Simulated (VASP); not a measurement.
# ZrHg (Pmmm) in VASP: a series of runs, part 2 of 2

VASP 6.6.1. The steps go on from the part before.

### 3 Single point, PBEsol (strain +0.0100 x Voigt [1, 0, 0, 0, 0, 0])

Contents of INCAR:

```
SYSTEM = ZrHg
PREC = Accurate
ENCUT = 520
EDIFF = 1E-7
ISMEAR = 0
SIGMA = 0.15
LREAL = .FALSE.
LASPH = .TRUE.
NELM = 80
ALGO = Fast
ISIF = 2
LWAVE = .FALSE.
LCHARG = .TRUE.
GGA = PS
LELF = .TRUE.
LVHAR = .TRUE.
NBANDS = 19
```

Contents of KPOINTS:

```
Automatic mesh
0
G
  16 16 12
  0 0 0
```

Contents of POSCAR:

```
ZrHg
1.0
    3.1784700000      0.0000000000      0.0000000000
    0.0000000000      3.1470000000      0.0000000000
    0.0000000000      0.0000000000      4.1700000000
Zr Hg
1 1
Direct
    0.5000000000      0.5000000000      0.5000000000
    0.0000000000      0.0000000000      0.0000000000
```

Potentials or basis: VASP PAW PBE potentials, release 64 (Zr_sv, Hg).

The run is started by

```console
$ cat potpaw_PBE.64/Zr_sv/POTCAR potpaw_PBE.64/Hg/POTCAR > POTCAR
$ mpirun -np 1 vasp_std > vasp.out
```

OUTCAR:

```text
SYSTEM = ZrHg
   PREC = Accurate
   ENCUT = 520
   EDIFF = 1E-7
   ISMEAR = 0
   LREAL = .FALSE.
   LASPH = .TRUE.
   NELM = 80
   ISIF = 2
   GGA = PS

 ion  position               nearest neighbor table
   1  0.500  0.500  0.500-   2 3.06   2 3.06   2 3.06   2 3.06   2 3.06   2 3.06   2 3.06   2 3.06

   2  0.000  0.000  0.000-   1 3.06   1 3.06   1 3.06   1 3.06   1 3.06   1 3.06   1 3.06   1 3.06

  LATTYP: Found a simple orthorhombic cell.
 ALAT       =     3.1470000000
 B/A-ratio  =     1.0100000000
 C/A-ratio  =     1.3250714967

  Lattice vectors:

 A1 = (   0.0000000000,  -3.1470000000,   0.0000000000)
 A2 = (   3.1784700000,   0.0000000000,   0.0000000000)
 A3 = (   0.0000000000,   0.0000000000,   4.1700000000)

Analysis of symmetry for initial positions (statically):
=====================================================================
 Subroutine PRICEL returns:
 Original cell was already a primitive cell.

 Routine SETGRP: Setting up the symmetry group for a
 simple orthorhombic supercell.

 Subroutine GETGRP returns: Found  8 space group operations
 (whereof  8 operations were pure point group operations)
 out of a pool of  8 trial point group operations.

[... 162 lines left out ...]
  energy without entropy =      -10.23357855  energy(sigma->0) =      -10.24585892

 E-fermi :   6.9718     XC(G=0): -11.7641

 val. band max:        6.9697387166   @ k =   0.1875   0.1875   0.0833
 cond. band min:       6.9724334830   @ k =   0.0000   0.3125   0.3333
 fundamental gap:      0.0026947664
 Fermi energy:         6.9717587441

 k-point     1 :       0.0000    0.0000    0.0000
  band No.  band energies     occupation
      1     -41.8933      2.00000
      2     -20.0600      2.00000
      3     -19.6247      2.00000
      4     -19.5916      2.00000
      5      -1.8718      2.00000
      6      -1.2277      2.00000
[... 505 lines left out ...]
      6      -0.4983      2.00000
[... 11 lines left out ...]
     18      15.0555      0.00000
     19      17.1891      0.00000

 [... further k-points ...]

------------------------ aborting loop because EDIFF is reached ----------------------------------------

  FORCE on cell =-STRESS in cart. coord.  units (eV):
  Direction    XX          YY          ZZ          XY          YZ          ZX
  --------------------------------------------------------------------------------------
  -------------------------------------------------------------------------------------
  Total       -0.4569622     -0.4537505     -0.1520281      0.0000000      0.0000000      0.0000000
  in kB      -17.5525379    -17.4291724     -5.8396066      0.0000000      0.0000000      0.0000000
  external PRESSURE =     -13.6071057 kB  Pullay stress =       0.0000000 kB

 VOLUME and BASIS-vectors are now :
 -----------------------------------------------------------------------------
  energy-cutoff  :      520.00
  volume of cell :       41.71
      direct lattice vectors                 reciprocal lattice vectors
     3.178470000  0.000000000  0.000000000     0.314616781  0.000000000  0.000000000
     0.000000000  3.147000000  0.000000000     0.000000000  0.317762949  0.000000000
     0.000000000  0.000000000  4.170000000     0.000000000  0.000000000  0.239808153

 POSITION                                       TOTAL-FORCE (eV/Angst)
 -----------------------------------------------------------------------------------
      1.58923      1.57350      2.08500         0.000000      0.000000      0.000000
      0.00000      0.00000      0.00000         0.000000      0.000000      0.000000
 -----------------------------------------------------------------------------------
    total drift:                                0.000000      0.000000     -0.000000

  FREE ENERGIE OF THE ION-ELECTRON SYSTEM (eV)
  ---------------------------------------------------
  free  energy   TOTEN  =       -10.2581392937 eV

  energy  without entropy=      -10.2335785503  energy(sigma->0) =      -10.24585892
```

Run time: 3 min. Hardware: 1 thread of Intel Xeon 6975P-C (Granite Rapids), shared host; peak memory 0.53 GiB.

What came out:

```
Free energy            : -10.2581 eV
Pressure               : -1.4 GPa
Band gap on the k mesh : zero (bands 12 and 13 overlap by 1.39 eV)
```

Stress tensor (GPa, compression positive):
```
-1.76  0.00  0.00
 0.00 -1.74  0.00
 0.00  0.00 -0.58
```

Levels at points of the mesh, in eV from the Fermi level:
| k point | band 10 | band 11 | band 12 | band 13 | band 14 | band 15 |
| --- | --- | --- | --- | --- | --- | --- |
| (0.00, 0.00, 0.00) | -6.65 | -0.77 | -0.49 | 1.70 | 3.27 | 3.34 |
| (0.50, 0.00, 0.00) | -3.82 | -3.74 | -1.32 | -0.61 | 1.75 | 3.09 |
| (0.00, 0.50, 0.00) | -3.71 | -3.68 | -1.31 | -0.55 | 1.59 | 3.02 |
| (0.50, 0.50, 0.00) | -2.99 | 0.43 | 0.49 | 1.67 | 1.74 | 1.79 |
| (0.00, 0.00, 0.50) | -6.20 | -4.44 | -1.12 | 1.42 | 1.78 | 1.92 |
| (0.50, 0.00, 0.50) | -4.34 | -1.30 | -0.46 | -0.18 | 2.55 | 3.12 |
| (0.00, 0.50, 0.50) | -4.23 | -1.26 | -0.37 | -0.09 | 2.42 | 3.16 |
| (0.50, 0.50, 0.50) | -2.70 | -2.15 | -2.12 | -0.13 | 2.87 | 5.70 |

Caveat: the cell differs from its parent crystal (strain +0.0100 x Voigt [1, 0, 0, 0, 0, 0]); the PAW data sets were made with another functional, which shifts forces and pressure a little; spin-orbit coupling is left out, which moves the levels of the heavy elements.

### 4 Single point, PBEsol (strain +0.0150 x Voigt [1, 0, 0, 0, 0, 0])

Contents of INCAR:

```
PREC = Accurate ; ENCUT = 520
EDIFF = 1E-6 ; ISMEAR = 0
SIGMA = 0.15 ; LREAL = False
LASPH = True ; NELM = 80
ALGO = Fast ; ISIF = 2
LWAVE = False ; LCHARG = False
GGA = PS ; NBANDS = 19
```

Contents of KPOINTS:

```
regular mesh
0
Gamma
  16 16 12
```

POSCAR: that of step 3 with these lines changed.

```diff
@@ -2,3 +2,3 @@
 1.0
-    3.1784700000      0.0000000000      0.0000000000
+    3.1942050000      0.0000000000      0.0000000000
     0.0000000000      3.1470000000      0.0000000000
```

Potentials or basis: VASP PAW PBE potentials, release 64 (Zr_sv, Hg).

The run is started by

```console
$ cat potpaw_PBE.64/Zr_sv/POTCAR potpaw_PBE.64/Hg/POTCAR > POTCAR
$ mpirun -np 1 vasp_std > vasp.out
```

OUTCAR:

```text
PREC = Accurate
   ENCUT = 520
   EDIFF = 1E-6
   ISMEAR = 0
   LREAL = False
   LASPH = True
   NELM = 80
   ISIF = 2
   GGA = PS

 ion  position               nearest neighbor table
   1  0.500  0.500  0.500-   2 3.06   2 3.06   2 3.06   2 3.06   2 3.06   2 3.06   2 3.06   2 3.06

   2  0.000  0.000  0.000-   1 3.06   1 3.06   1 3.06   1 3.06   1 3.06   1 3.06   1 3.06   1 3.06

  LATTYP: Found a simple orthorhombic cell.
 ALAT       =     3.1470000000
 B/A-ratio  =     1.0150000000
 C/A-ratio  =     1.3250714967

[... 720 lines left out ...]

  FORCE on cell =-STRESS in cart. coord.  units (eV):
  Direction    XX          YY          ZZ          XY          YZ          ZX
  --------------------------------------------------------------------------------------
  -------------------------------------------------------------------------------------
  Total       -0.5993542     -0.5927327     -0.2813872      0.0000000      0.0000000      0.0000000
  in kB      -22.9085998    -22.6555110    -10.7552199      0.0000000      0.0000000      0.0000000
  external PRESSURE =     -18.7731102 kB  Pullay stress =       0.0000000 kB

 VOLUME and BASIS-vectors are now :
 -----------------------------------------------------------------------------
  energy-cutoff  :      520.00
  volume of cell :       41.92
      direct lattice vectors                 reciprocal lattice vectors
     3.194205000  0.000000000  0.000000000     0.313066945  0.000000000  0.000000000
     0.000000000  3.147000000  0.000000000     0.000000000  0.317762949  0.000000000
     0.000000000  0.000000000  4.170000000     0.000000000  0.000000000  0.239808153

 POSITION                                       TOTAL-FORCE (eV/Angst)
 -----------------------------------------------------------------------------------
      1.59710      1.57350      2.08500         0.000000      0.000000      0.000000
      0.00000      0.00000      0.00000         0.000000      0.000000      0.000000
 -----------------------------------------------------------------------------------
    total drift:                                0.000000      0.000000     -0.000000

  FREE ENERGIE OF THE ION-ELECTRON SYSTEM (eV)
  ---------------------------------------------------
  free  energy   TOTEN  =       -10.2556478455 eV

  energy  without entropy=      -10.2310278459  energy(sigma->0) =      -10.24333785
```

stdout:

```text
POSCAR found type information on POSCAR ZrHg
 POSCAR found :  2 types and       2 ions
 scaLAPACK will be used
 -----------------------------------------------------------------------------
|                                                                             |
|                                                                             |
[... 28 lines left out ...]
WARNING in EDDRMM: call to ZHEGV failed, returncode =   6  3     15
WARNING in EDDRMM: call to ZHEGV failed, returncode =   6  3     10
WARNING in EDDRMM: call to ZHEGV failed, returncode =   8  4      8
WARNING in EDDRMM: call to ZHEGV failed, returncode =   6  3     17
WARNING in EDDRMM: call to ZHEGV failed, returncode =   6  3      7
WARNING in EDDRMM: call to ZHEGV failed, returncode =   6  3     16
WARNING in EDDRMM: call to ZHEGV failed, returncode =   6  3     12
WARNING in EDDRMM: call to ZHEGV failed, returncode =   6  3      7
```

Wall time 2.4 min (1 thread of Intel Xeon 6975P-C (Granite Rapids), shared host); peak memory 0.53 GiB.

What came out:

- Free energy: -10.2556 eV
- Pressure: -1.9 GPa
- Band gap on the k mesh: zero (bands 12 and 13 overlap by 1.38 eV)

Caveat: the cell differs from its parent crystal (strain +0.0150 x Voigt [1, 0, 0, 0, 0, 0]); the PAW data sets were made with another functional, which shifts forces and pressure a little; spin-orbit coupling is left out, which moves the levels of the heavy elements.

### 5 Single point, PBEsol (strain +0.0175 x Voigt [1, 0, 0, 0, 0, 0])

Contents of INCAR:

```
ALGO     = Fast           # electronic algorithm
EDIFF    = 1E-6           # SCF threshold, eV
ENCUT    = 520            # plane-wave cutoff, eV
GGA      = PS             # functional
ISIF     = 2              # what is computed and relaxed
ISMEAR   = 0              # smearing method
LASPH    = T              # aspherical terms in the spheres
LCHARG   = F              # write CHGCAR
LREAL    = F              # projectors in reciprocal space
LWAVE    = F              # write WAVECAR
NBANDS   = 19             # bands
NELM     = 60             # most SCF steps
PREC     = Accurate       # precision mode
SIGMA    = 0.15           # smearing width, eV
```

Contents of KPOINTS:

```
k-points
0
Gamma
  16 16 12
```

POSCAR: that of step 4 with these lines changed.

```diff
@@ -2,3 +2,3 @@
 1.0
-    3.1942050000      0.0000000000      0.0000000000
+    3.2020725000      0.0000000000      0.0000000000
     0.0000000000      3.1470000000      0.0000000000
```

The run is started by

```console
$ cat potpaw_PBE.64/Zr_sv/POTCAR potpaw_PBE.64/Hg/POTCAR > POTCAR
$ mpirun -np 1 vasp_std > vasp.out
```

Run time: 2.4 min. Hardware: 1 thread of Intel Xeon 6975P-C (Granite Rapids), shared host; peak memory 0.53 GiB.

It converged, with:

* Free energy: -10.2541 eV
* Pressure: -2.1 GPa
* Band gap on the k mesh: zero (bands 12 and 13 overlap by 1.38 eV)

Stress tensor (GPa, compression positive):
```
-2.56  0.00  0.00
 0.00 -2.53  0.00
 0.00  0.00 -1.32
```

Levels at points of the mesh, in eV from the Fermi level:
```
           k point  band 10  band 11  band 12  band 13  band 14  band 15
(0.00, 0.00, 0.00)    -6.64    -0.76    -0.47     1.73     3.20     3.33
(0.50, 0.00, 0.00)    -3.88    -3.74    -1.28    -0.62     1.78     3.09
(0.00, 0.50, 0.00)    -3.67    -3.65    -1.28    -0.51     1.52     2.96
(0.50, 0.50, 0.00)    -3.00     0.40     0.49     1.64     1.75     1.76
(0.00, 0.00, 0.50)    -6.17    -4.41    -1.10     1.45     1.70     1.94
(0.50, 0.00, 0.50)    -4.38    -1.29    -0.48    -0.22     2.57     3.08
(0.00, 0.50, 0.50)    -4.19    -1.23    -0.33    -0.07     2.35     3.15
(0.50, 0.50, 0.50)    -2.67    -2.14    -2.10    -0.17     2.86     5.62
```

Caveat: the cell differs from its parent crystal (strain +0.0175 x Voigt [1, 0, 0, 0, 0, 0]); the PAW data sets were made with another functional, which shifts forces and pressure a little; spin-orbit coupling is left out, which moves the levels of the heavy elements.

### 6 Overview

| cell | further INCAR settings | gap on the mesh (eV) | pressure (GPa) |
| --- | --- | --- | --- |
| a = 3.163, b = 3.147, c = 4.170 Å, 2 atoms | ALGO = Fast; EDIFF = 1e-07; NBANDS = 19 | none | -0.8 |
| a = 3.178, b = 3.147, c = 4.170 Å, 2 atoms | ALGO = Fast; EDIFF = 1e-07; NBANDS = 19 | none | -1.4 |
| a = 3.194, b = 3.147, c = 4.170 Å, 2 atoms | ALGO = Fast; EDIFF = 1e-06; NBANDS = 19 | none | -1.9 |
| a = 3.202, b = 3.147, c = 4.170 Å, 2 atoms | ALGO = Fast; EDIFF = 1e-06; NBANDS = 19 | none | -2.1 |

Alike in all rows: task single point; level PBEsol; potentials or basis VASP PAW PBE potentials, release 64 (Zr_sv, Hg); no spin polarisation; k mesh 16 × 16 × 12; cutoff (eV) 520; smearing gaussian 0.15 eV.

Caveats: the PAW data sets were made with another functional, which shifts forces and pressure a little; spin-orbit coupling is left out, which moves the levels of the heavy elements.

Total energies depend on the potentials used, so only differences within one code and one set of settings carry meaning.
